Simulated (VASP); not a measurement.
# CsMg3 (Pmm2) in VASP: notebook, part 2 of 2

VASP 6.6.1.

## (4) Relaxation of cell and atoms, LDA

INCAR

```
SYSTEM = CsMg3
PREC     = Accurate       ! precision mode
ENCUT    = 600            ! plane-wave cutoff, eV
EDIFF    = 1E-7           ! SCF threshold, eV
ISMEAR   = -1             ! smearing method
SIGMA    = 0.05           ! smearing width, eV
LREAL    = .FALSE.        ! projectors in reciprocal space
LASPH    = .TRUE.         ! aspherical terms in the spheres
NELM     = 100            ! most SCF steps
ALGO     = Normal         ! electronic algorithm
ISIF     = 3              ! what is computed and relaxed
LWAVE    = .FALSE.        ! write WAVECAR
LCHARG   = .FALSE.        ! write CHGCAR
IBRION   = 2              ! ionic algorithm
NSW      = 40             ! ionic steps
EDIFFG   = -0.01          ! ionic threshold
PSTRESS  = 0
```

KPOINTS

```
regular mesh
0
G
  5 5 3
  0 0 0
```

POSCAR

```
CsMg3
1.0
    3.7526040000      0.0000000000      0.0000000000
    0.0000000000      4.9007570000      0.0000000000
    0.0000000000      0.0000000000      8.4345170000
Cs Mg
1 3
Direct
    0.5000000000      0.0000000000      0.1375930000
    0.5000000000      0.5000000000      0.7490380000
    0.0000000000      0.5000000000      0.4491800000
    0.0000000000      0.0000000000      0.6641890000
```

Potentials or basis: VASP PAW LDA potentials, release 64 (Cs_sv, Mg).

Launch:

```bash
> cat potpaw_LDA.64/Cs_sv/POTCAR potpaw_LDA.64/Mg/POTCAR > POTCAR
> mpirun -np 1 vasp_std > vasp.out
```

OUTCAR:

```text
SYSTEM = CsMg3
   PREC = Accurate
   ENCUT = 600
   EDIFF = 1E-7
   ISMEAR = -1
   LREAL = .FALSE.
   LASPH = .TRUE.
   NELM = 100
   ISIF = 3
   IBRION = 2
   NSW = 40
   EDIFFG = -0.01
   PSTRESS = 0

 ion  position               nearest neighbor table
   1  0.500  0.000  0.138-
   2  0.500  0.500  0.749-   3 3.15   3 3.15   4 3.17   4 3.17   4 3.17   4 3.17
   3  0.000  0.500  0.449-   4 3.05   4 3.05   2 3.15   2 3.15
   4  0.000  0.000  0.664-   3 3.05   3 3.05   2 3.17   2 3.17   2 3.17   2 3.17

  LATTYP: Found a simple orthorhombic cell.
 ALAT       =     3.7526040000
 B/A-ratio  =     1.3059616735
 C/A-ratio  =     2.2476437695

  Lattice vectors:

 A1 = (   3.7526040000,   0.0000000000,   0.0000000000)
 A2 = (   0.0000000000,   4.9007570000,   0.0000000000)
 A3 = (   0.0000000000,   0.0000000000,   8.4345170000)

Analysis of symmetry for initial positions (statically):
=====================================================================
 Subroutine PRICEL returns:
 Original cell was already a primitive cell.

 Routine SETGRP: Setting up the symmetry group for a
 simple orthorhombic supercell.

 Subroutine GETGRP returns: Found  4 space group operations
 (whereof  4 operations were pure point group operations)
 out of a pool of  8 trial point group operations.

The static configuration has the point symmetry C_2v.

Analysis of symmetry for dynamics (positions and initial velocities):
=====================================================================
 Subroutine PRICEL returns:
 Original cell was already a primitive cell.

 Routine SETGRP: Setting up the symmetry group for a
 simple orthorhombic supercell.

 Subroutine GETGRP returns: Found  4 space group operations
 (whereof  4 operations were pure point group operations)
 out of a pool of  8 trial point group operations.

The dynamic configuration has the point symmetry C_2v.

 Subroutine INISYM returns: Found  4 space group operations
[... 119 lines left out ...]
   GGA     = CA    functional components
   LHFCALC =     F    Hartree Fock is set to
   AEXX    =    0.0000 exact exchange contribution
   IVDW    =     0    specifies the selected vdW correction
   LEPSILON=     F    determine dielectric tensor
   LRPA    =     F    only Hartree local field effects (RPA)
 conjugate gradient relaxation of ions
 non-spin polarized calculation
  energy-cutoff  :      600.00
  volume of cell :      155.12
 maximum number of plane-waves:      5208
 NGX is ok and might be reduce to    30
   NGX = 15   NGY = 19   NGZ = 33

--------------------------------------- Ionic step        1  -------------------------------------------

 number of electron      14.9999999 magnetization

 Free energy of the ion-electron system (eV)
  ---------------------------------------------------
  ext. energy  EPLUGINS =         0.00000000
  ---------------------------------------------------
  free energy    TOTEN  =        -5.50259775 eV

  energy without entropy =       -5.47780794  energy(sigma->0) =       -5.49020285

------------------------ aborting loop because EDIFF is reached ----------------------------------------

  FORCE on cell =-STRESS in cart. coord.  units (eV):
  Direction    XX          YY          ZZ          XY          YZ          ZX
  --------------------------------------------------------------------------------------
  -------------------------------------------------------------------------------------
  Total       -2.2555653     -0.6903861     -1.2967183      0.0000000      0.0000000      0.0000000
  in kB      -23.2975288     -7.1309349    -13.3936854      0.0000000      0.0000000      0.0000000
  external PRESSURE =     -14.6073830 kB  Pullay stress =       0.0000000 kB
[... 95 lines left out ...]
  FREE ENERGIE OF THE ION-ELECTRON SYSTEM (eV)
  ---------------------------------------------------
  free  energy   TOTEN  =        -5.6146479851 eV

  energy  without entropy=       -5.5910955312  energy(sigma->0) =       -5.60287176

[... ionic steps 4 to 12 ...]

--------------------------------------- Ionic step       13  -------------------------------------------

 number of electron      15.0000000 magnetization

------------------------ aborting loop because EDIFF is reached ----------------------------------------
[... 71 lines left out ...]
--------------------------------------- Ionic step       15  -------------------------------------------

 number of electron      14.9999999 magnetization

 Free energy of the ion-electron system (eV)
  ---------------------------------------------------
  ext. energy  EPLUGINS =         0.00000000
  ---------------------------------------------------
  free energy    TOTEN  =        -5.64885314 eV

  energy without entropy =       -5.63272059  energy(sigma->0) =       -5.64078686

 E-fermi :   1.9312     XC(G=0):  -8.0276

 val. band max:        1.8964193111   @ k =   0.2000   0.4000   0.3333
 cond. band min:       2.0291405709   @ k =   0.2000   0.0000   0.3333
 fundamental gap:      0.1327212598
 Fermi energy:         1.9312016347

 k-point     1 :       0.0000    0.0000    0.0000
  band No.  band energies     occupation
      1     -21.2468      2.00000
      2      -8.1496      2.00000
      3      -8.0180      2.00000
      4      -6.7951      2.00000
      5      -3.7440      2.00000
      6      -0.0554      2.00000
      7       0.7723      2.00000
      8       1.7799      1.90750
      9       2.4184      0.00012
     10       3.5366      0.00000
     11       3.8731      0.00000
[... 267 lines left out ...]
  FREE ENERGIE OF THE ION-ELECTRON SYSTEM (eV)
  ---------------------------------------------------
  free  energy   TOTEN  =        -5.6488531379 eV

  energy  without entropy=       -5.6327205900  energy(sigma->0) =       -5.64078686

 reached required accuracy - stopping structural energy minimisation
```

OSZICAR:

```text
N       E                     dE             d eps       ncg     rms          rms(c)
DAV:   1     0.713856577949E+02    0.71386E+02   -0.52881E+03   396   0.110E+03
DAV:   2     0.198884278790E+01   -0.69397E+02   -0.66923E+02   577   0.140E+02
DAV:   3    -0.547411867763E+01   -0.74630E+01   -0.74129E+01   495   0.503E+01
[... 127 lines left out ...]
DAV:   2    -0.564897731902E+01    0.39519E-03   -0.65738E-04   426   0.173E-01    0.450E-02
DAV:   3    -0.564885547506E+01    0.12184E-03   -0.47376E-04   435   0.121E-01    0.854E-03
DAV:   4    -0.564885406115E+01    0.14139E-05   -0.49355E-06   449   0.189E-02    0.598E-03
DAV:   5    -0.564885316254E+01    0.89861E-06   -0.15104E-06   447   0.761E-03    0.125E-03
DAV:   6    -0.564885313788E+01    0.24665E-07   -0.17267E-07   399   0.222E-03
  15 F= -.56488531E+01 E0= -.56407869E+01  d E =-.398890E-04
```

It took 3.5 min on 1 thread of Intel Xeon Platinum 8488C (Sapphire Rapids), shared host; peak memory 0.25 GiB.

Results:

```yaml
Free_energy: -5.6489 eV
Relaxed_volume: 33.51 Å³/atom
Relaxed_cell: a = 3.495 Å, b = 5.013 Å, c = 7.651 Å, α = 90.00°, β = 90.00°, γ = 90.00°
Space_group_after_relaxing_to_0.05_Å: Pmm2 (No. 25)
Energy_gained_by_relaxing: 36.6 meV/atom
Ionic_steps: 15
Pressure_after_relaxing: 0.0 GPa
Largest_force_after_relaxing: 0.009 eV/Å
Band_gap_on_the_k_mesh: none (metal or under the smearing width)
```

Forces in eV/Å, atoms in the order of the input:
```
Cs   0.000  0.000 -0.001
Mg   0.000  0.000  0.007
Mg   0.000  0.000 -0.009
Mg   0.000  0.000  0.002
```

The path:
| step | energy change (eV) | largest force (eV/Å) | pressure (GPa) | volume (Å³) |
| --- | --- | --- | --- | --- |
| 1 | 0.0000 | 0.0974 | -1.46 | 155.12 |
| 2 | -0.0729 | 0.0691 | -0.90 | 147.30 |
| 3 | -0.1121 | 0.1562 | -0.04 | 138.77 |
| 4 | -0.1133 | 0.1830 | 0.19 | 136.93 |
| 5 | -0.1224 | 0.1440 | 0.10 | 136.87 |
| 6 | -0.1265 | 0.1133 | 0.00 | 136.75 |
| 7 | -0.1326 | 0.0727 | -0.08 | 136.69 |
| 8 | -0.1409 | 0.0814 | -0.26 | 136.43 |
| 9 | -0.1435 | 0.0697 | 0.08 | 133.58 |
| 10 | -0.1436 | 0.0700 | 0.03 | 134.05 |
| 11 | -0.1448 | 0.0596 | 0.03 | 133.94 |
| 12 | -0.1451 | 0.0500 | 0.04 | 133.84 |
| 13 | -0.1460 | 0.0253 | 0.00 | 134.18 |
| 14 | -0.1462 | 0.0058 | -0.04 | 134.47 |
| 15 | -0.1463 | 0.0087 | 0.02 | 134.06 |

Final structure:
```
Cs Mg
1.0
     3.49522    0.00000    0.00000
     0.00000    5.01307    0.00000
     0.00000    0.00000    7.65095
Cs Mg
1 3
Direct
  0.50000 0.00000 0.13828
  0.50000 0.50000 0.75996
  0.00000 0.50000 0.44246
  0.00000 0.00000 0.65930
```

## (5) Relaxation of cell and atoms, LDA

INCAR

```
SYSTEM = CsMg3
ALGO = Fast
EDIFF = 1E-7
EDIFFG = -0.01
ENCUT = 450
IBRION = 2
ISIF = 3
ISMEAR = -1
LASPH = .TRUE.
LCHARG = .FALSE.
LREAL = .FALSE.
LWAVE = .FALSE.
NELM = 100
NSW = 40
PREC = Accurate
PSTRESS = 0
SIGMA = 0.05
```

KPOINTS

```
k-points
0
G
  5 5 3
  0 0 0
```

POSCAR is that of step 4.

Launch:

```bash
> cat potpaw_LDA.64/Cs_sv/POTCAR potpaw_LDA.64/Mg/POTCAR > POTCAR
> mpirun -np 1 vasp_std > vasp.out
```

It took 2.3 min on 1 thread of Intel Xeon Platinum 8488C (Sapphire Rapids), shared host; peak memory 0.21 GiB.

These settings aren't checked as converged (typed here: ENCUT = 450; ALGO = Fast): the numbers below hold their error.

What came out:

- Free energy: -5.6496 eV
- Relaxed volume: 33.49 Å³/atom
- Relaxed cell: a = 3.495 Å, b = 5.014 Å, c = 7.645 Å, α = 90.00°, β = 90.00°, γ = 90.00°
- Space group after relaxing (to 0.05 Å): Pmm2 (No. 25)
- Energy gained by relaxing: 36.8 meV/atom
- Ionic steps: 16
- Pressure after relaxing: 0.0 GPa
- Largest force after relaxing: 0.008 eV/Å
- Band gap on the k mesh: none (metal or under the smearing width)

## (6) Summary

```csv
cell,target pressure,gap on the mesh (eV),pressure (GPa),largest force (eV/Å)
relaxed to 20 GPa,20 GPa,none,20.0,0.01
relaxed to 30 GPa,30 GPa,none,30.0,0.01
relaxed,-,none,0.0,0.01
```

Alike in all rows: task relaxation of cell and atoms; level LDA; potentials or basis VASP PAW LDA potentials, release 64 (Cs_sv, Mg); no spin polarisation; k mesh 5 × 5 × 3; cutoff (eV) 600; smearing fermi-dirac 0.05 eV.

Caveats: the cell is relaxed towards a set pressure, so the enthalpy falls and the energy may rise (some runs); the volume moved by over 15 % at a fixed basis, so the end points are rough (some runs).

Absolute energies hang on the potentials; compare differences alone.
